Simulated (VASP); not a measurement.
# LiMoN2 (R3m) in VASP: single point with PBE

Aim: the single point of LiMoN2 with PBE.

All numbers are computed with VASP 6.6.1; they aren't measurements. Logs are shortened: lines on timing, memory, paths and dates and some standing lists are left out, and cuts for length are marked.

## 1. The structure

Symmetry: R3m, No. 160, trigonal system. The conventional cell has a = 2.903 Å, b = 2.903 Å, c = 16.004 Å, α = 90.00°, β = 90.00°, γ = 120.00°. Around Li (site symmetry 3m) lie 6 N at 2.15 to 2.28 Å. Mo (site symmetry 3m) has 6 N at 2.07 to 2.08 Å as nearest neighbours. Around N (site symmetry 3m) lie 3 Mo at 2.07 Å and 3 Li at 2.28 Å. N (site symmetry 3m) is surrounded by 3 Mo at 2.08 Å and 3 Li at 2.15 Å.

The cell comes from a database or a generator and needn't be the stable form of this composition.

## 2. Single point, PBE

INCAR

```
ALGO     = Fast           # electronic algorithm
EDIFF    = 1E-6           # SCF threshold, eV
ENCUT    = 520            # plane-wave cutoff, eV
GGA      = PE             # functional
ISIF     = 2              # what is computed and relaxed
ISMEAR   = 0              # smearing method
LASPH    = T              # aspherical terms in the spheres
LCHARG   = F              # write CHGCAR
LREAL    = F              # projectors in reciprocal space
LWAVE    = F              # write WAVECAR
NBANDS   = 22             # bands
NELM     = 100            # most SCF steps
PREC     = Accurate       # precision mode
SIGMA    = 0.1            # smearing width, eV
```

KPOINTS

```
k-points
0
Gamma
  18 18 18
```

POSCAR

```
LiMoN2
1.0
    1.4515802961      0.8380702747      5.3345771383
   -1.4515802961      0.8380702747      5.3345771383
    0.0000000000     -1.6761405494      5.3345771383
Li Mo N
1 1 2
Direct
    0.4134044556      0.4134044556      0.4134044556
    0.5859243303      0.5859243303      0.5859243303
    0.8431294821      0.8431294821      0.8431294821
    0.9962407321      0.9962407321      0.9962407321
```

Potentials or basis: VASP PAW PBE potentials, release 64 (Li_sv, Mo_sv, N).

Started as:

```console
$ cat potpaw_PBE.64/Li_sv/POTCAR potpaw_PBE.64/Mo_sv/POTCAR potpaw_PBE.64/N/POTCAR > POTCAR
$ mpirun -np 1 vasp_std > vasp.out
```

OUTCAR:

```text
EDIFF = 1E-6
   ENCUT = 520
   GGA = PE
   ISIF = 2
   ISMEAR = 0
   LASPH = T
   LREAL = F
   NELM = 100
   PREC = Accurate

 ion  position               nearest neighbor table
   1  0.413  0.413  0.413-   4 2.15   4 2.15   4 2.15   2 2.76
   2  0.586  0.586  0.586-   3 2.07   3 2.07   3 2.07   4 2.08   4 2.08   4 2.08   1 2.76
   3  0.843  0.843  0.843-   2 2.07   2 2.07   2 2.07
   4  0.996  0.996  0.996-   2 2.08   2 2.08   2 2.08   1 2.15   1 2.15   1 2.15

  LATTYP: Found a trigonal (rhomboedric) cell.
 ALAT       =     5.5917046047
 COS(alpha) =     0.8652205490

  Lattice vectors:

 A1 = (   1.4515802961,   0.8380702747,   5.3345771383)
 A2 = (  -1.4515802961,   0.8380702747,   5.3345771383)
 A3 = (   0.0000000000,  -1.6761405494,   5.3345771383)

Analysis of symmetry for initial positions (statically):
=====================================================================
 Subroutine PRICEL returns:
 Original cell was already a primitive cell.

 Routine SETGRP: Setting up the symmetry group for a
 trigonal (rhombohedral) supercell.

 Subroutine GETGRP returns: Found  6 space group operations
 (whereof  6 operations were pure point group operations)
 out of a pool of 12 trial point group operations.

The static configuration has the point symmetry C_3v.

Analysis of symmetry for dynamics (positions and initial velocities):
=====================================================================
 Subroutine PRICEL returns:
 Original cell was already a primitive cell.

 Routine SETGRP: Setting up the symmetry group for a
 trigonal (rhombohedral) supercell.

 Subroutine GETGRP returns: Found  6 space group operations
 (whereof  6 operations were pure point group operations)
 out of a pool of 12 trial point group operations.

The dynamic configuration has the point symmetry C_3v.

 Subroutine INISYM returns: Found  6 space group operations
 (whereof  6 operations are pure point group operations),
 and found     1 'primitive' translations

----------------------------------------------------------------------------------------

                                     Primitive cell

  volume of cell :      38.9379

  direct lattice vectors                    reciprocal lattice vectors
     1.451580296  0.838070275  5.334577138     0.344452182  0.198869560  0.062485428
[... 90 lines left out ...]
   EDIFF  = 0.1E-05   stopping-criterion for ELM
   LREAL  =      F    real-space projection
   EDIFFG = 0.1E-04   stopping-criterion for IOM
   NSW    =      0    number of steps for IOM
   IBRION =     -1    ionic relax: 0-MD 1-quasi-New 2-CG
   NFREE  =      0    steps in history (QN), initial steepest desc. (CG)
   ISIF   =      2    stress and relaxation
   ISYM   =      2    0-nonsym 1-usesym 2-fastsym
   POTIM  = 0.5000    time-step for ionic-motion
   TEBEG  =    0.0;   TEEND  =   0.0 temperature during run
   PSTRESS=    0.0 pullay stress
   NELECT =      27.0000    total number of electrons
   NUPDOWN=      -1.0000    fix difference up-down
   EMIN   =  10.00;   EMAX   =-10.00  energy-range for DOS
   EFERMI =   0.00;   METHOD = LEGACY
   ISMEAR =     0;   SIGMA  =   0.10  broadening in eV -4-tet -1-fermi 0-gaus
   EFERMI_NEDOS =   21; number of points for ismear=-14 and -15
   IALGO  =     68    algorithm
   IMIX   =      4    mixing-type and parameters
     AMIX     =   0.40;   BMIX     =  1.00
     AMIX_MAG =   1.60;   BMIX_MAG =  1.00
  volume/ion in A,a.u.               =       9.73        65.69
  Fermi-wavevector in a.u.,A,eV,Ry     =   1.449012  2.738235 28.567260  2.099634
  Thomas-Fermi vector in A             =   2.566787
   LORBIT       =      0    0 simple, 1 ext, 2 COOP (PROOUT), +10 PAW based schemes
   GGA     = PE    functional components
   LHFCALC =     F    Hartree Fock is set to
   AEXX    =    0.0000 exact exchange contribution
   IVDW    =     0    specifies the selected vdW correction
   LEPSILON=     F    determine dielectric tensor
   LRPA    =     F    only Hartree local field effects (RPA)
 non-spin polarized calculation
 RMM-DIIS sequential band-by-band and
 Gauss-broadening in eV      SIGMA  =   0.10
  energy-cutoff  :      520.00
  volume of cell :       38.94
 maximum number of plane-waves:      1082
 NGX is ok and might be reduce to    42
   NGX = 21   NGY = 21   NGZ = 21

 number of electron      27.0000002 magnetization

 Free energy of the ion-electron system (eV)
  ---------------------------------------------------
  ext. energy  EPLUGINS =         0.00000000
  ---------------------------------------------------
  free energy    TOTEN  =       -31.67530797 eV

  energy without entropy =      -31.66164847  energy(sigma->0) =      -31.66847822

 E-fermi :   6.8602     XC(G=0): -11.7969

 val. band max:        6.8600877607   @ k =   0.0556   0.0556   0.0556
 cond. band min:       6.8611201573   @ k =   0.1667   0.1667   0.0000
 fundamental gap:      0.0010323965
 Fermi energy:         6.8602313976

 k-point     1 :       0.0000    0.0000    0.0000
  band No.  band energies     occupation
      1     -54.1752      2.00000
      2     -37.0614      2.00000
      3     -28.3362      2.00000
      4     -27.8580      2.00000
      5     -27.8580      2.00000
      6      -8.2231      2.00000
[... 589 lines left out ...]
     21      19.1117      0.00000
     22      21.0569      0.00000

 [... further k-points ...]

------------------------ aborting loop because EDIFF is reached ----------------------------------------

  FORCE on cell =-STRESS in cart. coord.  units (eV):
  Direction    XX          YY          ZZ          XY          YZ          ZX
  --------------------------------------------------------------------------------------
  -------------------------------------------------------------------------------------
  Total        0.0942300      0.0942300      0.0682708     -0.0000000      0.0000000      0.0000000
  in kB        3.8772797      3.8772797      2.8091371     -0.0000000      0.0000000      0.0000000
  external PRESSURE =       3.5212322 kB  Pullay stress =       0.0000000 kB

 VOLUME and BASIS-vectors are now :
 -----------------------------------------------------------------------------
  energy-cutoff  :      520.00
  volume of cell :       38.94
      direct lattice vectors                 reciprocal lattice vectors
     1.451580296  0.838070275  5.334577138     0.344452182  0.198869560  0.062485428
    -1.451580296  0.838070275  5.334577138    -0.344452182  0.198869560  0.062485428
     0.000000000 -1.676140549  5.334577138     0.000000000 -0.397739120  0.062485428

 POSITION                                       TOTAL-FORCE (eV/Angst)
 -----------------------------------------------------------------------------------
      0.00000      0.00000      6.61601         0.000000      0.000000     -0.002169
      0.00000      0.00000      9.37698         0.000000      0.000000     -0.009922
      0.00000      0.00000     13.49322         0.000000      0.000000     -0.029874
      0.00000      0.00000     15.94357         0.000000     -0.000000      0.041966
 -----------------------------------------------------------------------------------
    total drift:                                0.000000     -0.000000     -0.000192

  FREE ENERGIE OF THE ION-ELECTRON SYSTEM (eV)
  ---------------------------------------------------
  free  energy   TOTEN  =       -31.6753079669 eV

  energy  without entropy=      -31.6616484715  energy(sigma->0) =      -31.66847822
```

stdout:

```text
POSCAR found type information on POSCAR LiMoN
 POSCAR found :  3 types and       4 ions
 scaLAPACK will be used
 LDA part: xc-table for (Slater+PW92), standard interpolation
 POSCAR, INCAR and KPOINTS ok, starting setup
 FFT: planning ... GRIDC
 FFT: planning ... GRID_SOFT
 FFT: planning ... GRID
 WAVECAR not read
 entering main loop
WARNING in EDDRMM: call to ZHEGV failed, returncode =   6  3      8
WARNING in EDDRMM: call to ZHEGV failed, returncode =   6  3      8
WARNING in EDDRMM: call to ZHEGV failed, returncode =   6  3     11
WARNING in EDDRMM: call to ZHEGV failed, returncode =   8  4     18
WARNING in EDDRMM: call to ZHEGV failed, returncode =   6  3     18
WARNING in EDDRMM: call to ZHEGV failed, returncode =   8  4     13
WARNING in EDDRMM: call to ZHEGV failed, returncode =   6  3     15
WARNING in EDDRMM: call to ZHEGV failed, returncode =   6  3     11
WARNING in EDDRMM: call to ZHEGV failed, returncode =   6  3      7
WARNING in EDDRMM: call to ZHEGV failed, returncode =   6  3     17
WARNING in EDDRMM: call to ZHEGV failed, returncode =   8  4      6
```

Run time: 22 min. Hardware: 1 thread of Intel Xeon 6975P-C (Granite Rapids), shared host; peak memory 0.63 GiB.

Results:

| Quantity | Value |
| --- | --- |
| Free energy | -31.6753 eV |
| Largest force | 0.042 eV/Å |
| Band gap on the k mesh | none (metal or under the smearing width) |

Forces on the atoms (eV/Å):
```
Li   0.000  0.000 -0.002
Mo   0.000  0.000 -0.010
N    0.000  0.000 -0.030
N    0.000  0.000  0.042
```

Caveat: the cutoff is under 1.25 times the usual one of these potentials, so pressure, stress and relaxed cells hold a basis-set (Pulay) error.
